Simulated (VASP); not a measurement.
# BaMn2P2: input slips in a magnetic run and what they do, part 2 of 2

Some runs on the magnet BaMn2P2 get a fault in the input on purpose. Which of them show, and how? The starting structure is a measured crystal structure from the Crystallography Open Database. The reference starts from antiferromagnetic moments, in one pattern that fits into this cell.

VASP 6.6.1.

Results so far: reference 3.37 μB on Mn; a k mesh far too coarse 2.76 μB on Mn.

## (5) Run with starting moments of zero

Level of this step: PBEsol, zero-moment start; plane waves and PAW (Ba_sv, Mn_pv, P) (VASP).

A slip made on purpose: starting moments of zero. Against step 2 the input has MAGMOM = 0 0 0 0 0 (also changed: NELM).

The input, INCAR:

```
SYSTEM = BaMn2P2
PREC = Accurate
ENCUT = 400
EDIFF = 1E-07
NELM = 60
ISMEAR = 0
SIGMA = 0.03
LREAL = .FALSE.
ALGO = Normal
GGA = PS
NBANDS = 31
ISPIN = 2
MAGMOM = 0 0 0 0 0
LASPH = .TRUE.
LMAXMIX = 4
LORBIT = 11
LWAVE = .FALSE.
LCHARG = .FALSE.
KPAR = 8
```

The input, POSCAR:

```
BaMn2P2
1.0
   -4.0370000000      0.0000000000      0.0000000000
    0.0000000000      4.0370000000      0.0000000000
    2.0185000000     -2.0185000000     -6.5305000000
Ba Mn P
1 2 2
Direct
    0.0000000000      0.0000000000      0.0000000000
    0.2500000000      0.7500000000      0.5000000000
    0.7500000000      0.2500000000      0.5000000000
    0.3570000000      0.3570000000      0.7140000000
    0.6430000000      0.6430000000      0.2860000000
```

The input, KPOINTS:

```
Automatic mesh
0
Gamma
6 6 6
0 0 0
```

PAW data sets: Ba_sv, Mn_pv and P (PBE family, release 64).

Run with:

```console
$ mpirun -np 8 vasp_std
```

The log of the run:

```text
[banner, memory and clock lines left out]
running    8 mpi-ranks, on    1 nodes
[...]
[... a notice as in an earlier step ...]

 [... a notice as in an earlier step ...]

 LDA part: xc-table for (Slater+PW92), standard interpolation
 POSCAR, INCAR and KPOINTS ok, starting setup
[...]
entering main loop
       N       E                     dE             d eps       ncg     rms          rms(c)
DAV:   1     0.385649383765E+03    0.38565E+03   -0.21219E+04  4104   0.125E+03
DAV:   2    -0.112805039682E+02   -0.39693E+03   -0.37860E+03  4084   0.362E+02
DAV:   3    -0.403271244524E+02   -0.29047E+02   -0.27646E+02  4813   0.100E+02
DAV:   4    -0.412965225424E+02   -0.96940E+00   -0.95955E+00  4945   0.165E+01
[...]
DAV:  22    -0.351711758227E+02    0.25360E-05   -0.63576E-06  4309   0.192E-02    0.772E-03
DAV:  23    -0.351711767954E+02   -0.97269E-06   -0.42316E-07  3911   0.470E-03    0.961E-03
DAV:  24    -0.351711768048E+02   -0.93642E-08   -0.37022E-07  3729   0.440E-03
   1 F= -.35171177E+02 E0= -.35168159E+02  d E =-.603604E-02  mag=    -0.0004
```

Elapsed: 32 s, on 8 MPI ranks of Intel Xeon Platinum 8559C (Emerald Rapids), shared host; peak memory 2.5 GiB; 4.2 min of CPU time.

Parts of OUTCAR (step 5):

```text
  Total      -12.7561864    -12.7561864    -10.7544415      0.0000000      0.0000000      0.0000000
  in kB     -192.0293036   -192.0293036   -161.8954013      0.0000000      0.0000000      0.0000000
  external PRESSURE =    -181.9846695 kB  Pullay stress =       0.0000000 kB

 POSITION                                       TOTAL-FORCE (eV/Angst)
 -----------------------------------------------------------------------------------
      0.00000      0.00000      0.00000        -0.000000      0.000000      0.000000
      0.00000      2.01850     -3.26525        -0.000000      0.000000      0.000000
     -2.01850      0.00000     -3.26525         0.000000     -0.000000      0.000000
      0.00000      0.00000     -4.66278         0.000000     -0.000000      2.767217
     -2.01850      2.01850     -1.86772        -0.000000      0.000000     -2.767217
 -----------------------------------------------------------------------------------
    total drift:                               -0.000000      0.000000     -0.000000

  FREE ENERGIE OF THE ION-ELECTRON SYSTEM (eV)
  ---------------------------------------------------
  free  energy   TOTEN  =       -35.1711768048 eV

  energy  without entropy=      -35.1651407601  energy(sigma->0) =      -35.16815878

 magnetization (x)
# of ion       s       p       d       tot
------------------------------------------
    1        0.000  -0.000   0.000   0.000
    2       -0.000  -0.000  -0.001  -0.001
    3       -0.000  -0.000  -0.001  -0.001
    4       -0.000   0.000   0.000   0.000
    5       -0.000   0.000   0.000   0.000
--------------------------------------------------
tot         -0.000   0.000  -0.001  -0.001

[... 2 parts as in an earlier step ...]

[... 1 further part left out ...]
[key lines of the parts left out:]
E-fermi :   5.0625
```

Starting moments of zero: the moments inside the Mn spheres have a mean size of 0.00 μB, and the cell carries 0.00 μB, with no gap.

## (6) Run with too few electronic steps

A slip made on purpose: too few electronic steps. Against step 2 the input has NELM = 5.

INCAR, as its differences from that of step 5:

```diff
@@ -4,3 +4,3 @@
 EDIFF = 1E-07
-NELM = 60
+NELM = 5
 ISMEAR = 0
@@ -12,3 +12,3 @@
 ISPIN = 2
-MAGMOM = 0 0 0 0 0
+MAGMOM = 0 4.8 -4.8 0 0
 LASPH = .TRUE.
```

POSCAR is that of step 5.

KPOINTS is that of step 5.

Run with:

```console
$ mpirun -np 8 vasp_std
```

The log of the run:

```text
[... set-up lines as in an earlier step ...]
 entering main loop
       N       E                     dE             d eps       ncg     rms          rms(c)
[... 4 cycles as in an earlier step ...]
DAV:   5    -0.405762685431E+02   -0.26529E-01   -0.26516E-01  5060   0.262E+00
 -----------------------------------------------------------------------------
|                                                                             |
|           W    W    AA    RRRRR   N    N  II  N    N   GGGG   !!!           |
|           W    W   A  A   R    R  NN   N  II  NN   N  G    G  !!!           |
|           W    W  A    A  R    R  N N  N  II  N N  N  G       !!!           |
|           W WW W  AAAAAA  RRRRR   N  N N  II  N  N N  G  GGG   !            |
|           WW  WW  A    A  R   R   N   NN  II  N   NN  G    G                |
|           W    W  A    A  R    R  N    N  II  N    N   GGGG   !!!           |
|                                                                             |
|     The electronic self-consistency was not achieved in the given           |
|     number of steps (NELM). The forces and other quantities evaluated       |
|     might not be reliable so examine the results carefully. If you find     |
|     spurious results, we suggest increasing NELM, if you were close to      |
|     convergence or switching to a different ALGO or adjusting the           |
|     density mixing parameters otherwise.                                    |
|                                                                             |
 -----------------------------------------------------------------------------

   1 F= -.40576269E+02 E0= -.40575753E+02  d E =-.103091E-02  mag=     0.0000
```

Elapsed: 8.4 s, on 8 MPI ranks; peak memory 2.1 GiB.

From OUTCAR (step 6):

```text
  Total     -138.6845290   -138.6845290   -160.7117463      0.0000000      0.0000000      0.0000000
  in kB    -2087.7316049  -2087.7316049  -2419.3253165      0.0000000      0.0000000      0.0000000
  external PRESSURE =   -2198.2628421 kB  Pullay stress =       0.0000000 kB

 POSITION                                       TOTAL-FORCE (eV/Angst)
 -----------------------------------------------------------------------------------
      0.00000      0.00000      0.00000        -0.000000      0.000000      0.000000
      0.00000      2.01850     -3.26525         0.000000     -0.000000      0.000000
     -2.01850      0.00000     -3.26525        -0.000000      0.000000      0.000000
      0.00000      0.00000     -4.66278         0.000000     -0.000000     -0.572369
     -2.01850      2.01850     -1.86772        -0.000000      0.000000      0.572369
 -----------------------------------------------------------------------------------
    total drift:                               -0.000000      0.000000     -0.000000

  FREE ENERGIE OF THE ION-ELECTRON SYSTEM (eV)
  ---------------------------------------------------
  free  energy   TOTEN  =       -40.5762685431 eV

  energy  without entropy=      -40.5752376300  energy(sigma->0) =      -40.57575309

 magnetization (x)
# of ion       s       p       d       tot
------------------------------------------
    1        0.000   0.000   0.000   0.000
    2        0.036   0.039   3.118   3.193
    3       -0.036  -0.039  -3.118  -3.193
    4        0.000   0.000   0.000   0.000
    5        0.000   0.000   0.000   0.000
--------------------------------------------------
tot          0.000   0.000   0.000   0.000

[... 2 parts as in an earlier step ...]

[... 1 further part left out ...]
[key lines of the parts left out:]
E-fermi :   6.6585
```

The electronic loop didn't reach EDIFF within its 5 cycles (NELM).

## (7) Run with spin polarisation switched off

A slip made on purpose: spin polarisation switched off. Against step 2 the input has no ISPIN and no MAGMOM (also changed: NELM, NBANDS and LMAXMIX).

The input, INCAR:

```
SYSTEM = BaMn2P2
PREC = Accurate
ENCUT = 400
EDIFF = 1E-07
NELM = 60
ISMEAR = 0
SIGMA = 0.03
LREAL = .FALSE.
ALGO = Normal
GGA = PS
NBANDS = 29
LASPH = .TRUE.
LORBIT = 11
LWAVE = .FALSE.
LCHARG = .FALSE.
KPAR = 8
```

POSCAR is that of step 6.

KPOINTS is that of step 6.

Run with:

```console
$ mpirun -np 8 vasp_std
```

The log of the run:

```text
[... set-up lines as in an earlier step ...]
 entering main loop
       N       E                     dE             d eps       ncg     rms          rms(c)
DAV:   1     0.386413692211E+03    0.38641E+03   -0.21404E+04  1932   0.134E+03
DAV:   2    -0.797406244308E+01   -0.39439E+03   -0.38074E+03  1922   0.379E+02
DAV:   4    -0.412924900637E+02   -0.11325E+01   -0.11025E+01  2300   0.180E+01
DAV:   5    -0.413324220772E+02   -0.39932E-01   -0.39849E-01  2396   0.314E+00    0.249E+01
[...]
DAV:  18    -0.351711767819E+02    0.14346E-05   -0.62440E-06  2010   0.107E-02    0.727E-03
DAV:  19    -0.351711769673E+02   -0.18546E-06   -0.86728E-07  2172   0.360E-03    0.310E-03
DAV:  20    -0.351711769235E+02    0.43890E-07   -0.61678E-08   993   0.110E-03
   1 F= -.35171177E+02 E0= -.35168158E+02  d E =-.603744E-02
```

The job ended after 12 s (8 MPI ranks; peak memory 1.9 GiB; 85 s of CPU time).

Parts of OUTCAR (step 7):

```text
  Total      -12.7563048    -12.7563048    -10.7606954      0.0000000      0.0000000     -0.0000000
  in kB     -192.0310858   -192.0310858   -161.9895463      0.0000000      0.0000000     -0.0000000
  external PRESSURE =    -182.0172393 kB  Pullay stress =       0.0000000 kB

 POSITION                                       TOTAL-FORCE (eV/Angst)
 -----------------------------------------------------------------------------------
      0.00000      0.00000      0.00000        -0.000000     -0.000000      0.000000
      0.00000      2.01850     -3.26525         0.000000      0.000000      0.000000
     -2.01850      0.00000     -3.26525        -0.000000     -0.000000      0.000000
      0.00000      0.00000     -4.66278        -0.000000     -0.000000      2.767096
     -2.01850      2.01850     -1.86772        -0.000000     -0.000000     -2.767096
 -----------------------------------------------------------------------------------
    total drift:                               -0.000000      0.000000     -0.000000

  FREE ENERGIE OF THE ION-ELECTRON SYSTEM (eV)
  ---------------------------------------------------
  free  energy   TOTEN  =       -35.1711769235 eV

  energy  without entropy=      -35.1651394850  energy(sigma->0) =      -35.16815820

[... 1 part as in an earlier step ...]

[... 2 further parts left out ...]
[key lines of the parts left out:]
E-fermi :   5.0626
```

The log as kept lacks single lines of electronic cycles.

Without spin polarisation there are no moments by construction; the energy lies +279.1 meV an atom from the reference.

## (8) The runs compared

| run | ended | mean size of the moment on Mn (μB) | cell (μB) | gap on the mesh (eV) | core minutes |
| --- | --- | --- | --- | --- | --- |
| reference | converged | 3.37 | 0.0 | 0.06 | 2.43 |
| a k mesh far too coarse | converged | 2.76 | 0.0 | - | 0.693 |
| a list of starting moments that is one short | stopped by VASP | - | - | - | 0.933 |
| starting moments of zero | converged | 0.0 | 0.0 | none | 4.27 |
| too few electronic steps | not converged | - | - | - | 1.12 |
| spin polarisation switched off | converged | 0.0 | - | none | 1.55 |

Core minutes are wall time times ranks of the run shown, on a shared host.

## (9) Results

```json
{"mean size of the moment on Mn, reference": "3.37 μB", "mean size of the moment on Mn, a k mesh far too coarse": "2.76 μB", "mean size of the moment on Mn, starting moments of zero": "0.00 μB", "mean size of the moment on Mn, spin polarisation switched off": "0.00 μB", "run with a list of starting moments that is one short": "stopped by VASP", "run with too few electronic steps": "not converged"}
```

**Reading.** VASP stopped by itself in the run with a list of starting moments that is one short. The run with too few electronic steps didn't converge. Finished, but with signs in the output that stand out against the reference: a k mesh far too coarse, with the Mn moment changed from 3.37 to 2.76 μB and the energy by +1276 meV an atom (signs: a stress of up to 22.8 GPa and forces of up to 2.86 eV/Å); starting moments of zero, with the Mn moment changed from 3.37 to 0.00 μB and the energy by +279 meV an atom (signs: no moments, where the reference has up to 3.37 μB, a stress of up to 19.2 GPa and forces of up to 2.77 eV/Å); spin polarisation switched off, with the Mn moment changed from 3.37 to 0.00 μB and the energy by +279 meV an atom (signs: no moments, where the reference has up to 3.37 μB, a stress of up to 19.2 GPa and forces of up to 2.77 eV/Å). Further runs on this material are not shown.

[Lines on the potential files, build, host, timing and source positions are cut from VASP's logs without a mark.]

[Logs are printed without paths, hosts, clocks, repeated set-up lines and the standing remarks that a program may print on its own settings, such as how far it seeks lower states.]

[Hosts, paths, dates, database ids (printed as entryN), source tags and the programs' standing remarks are cut or masked in the printed files.]
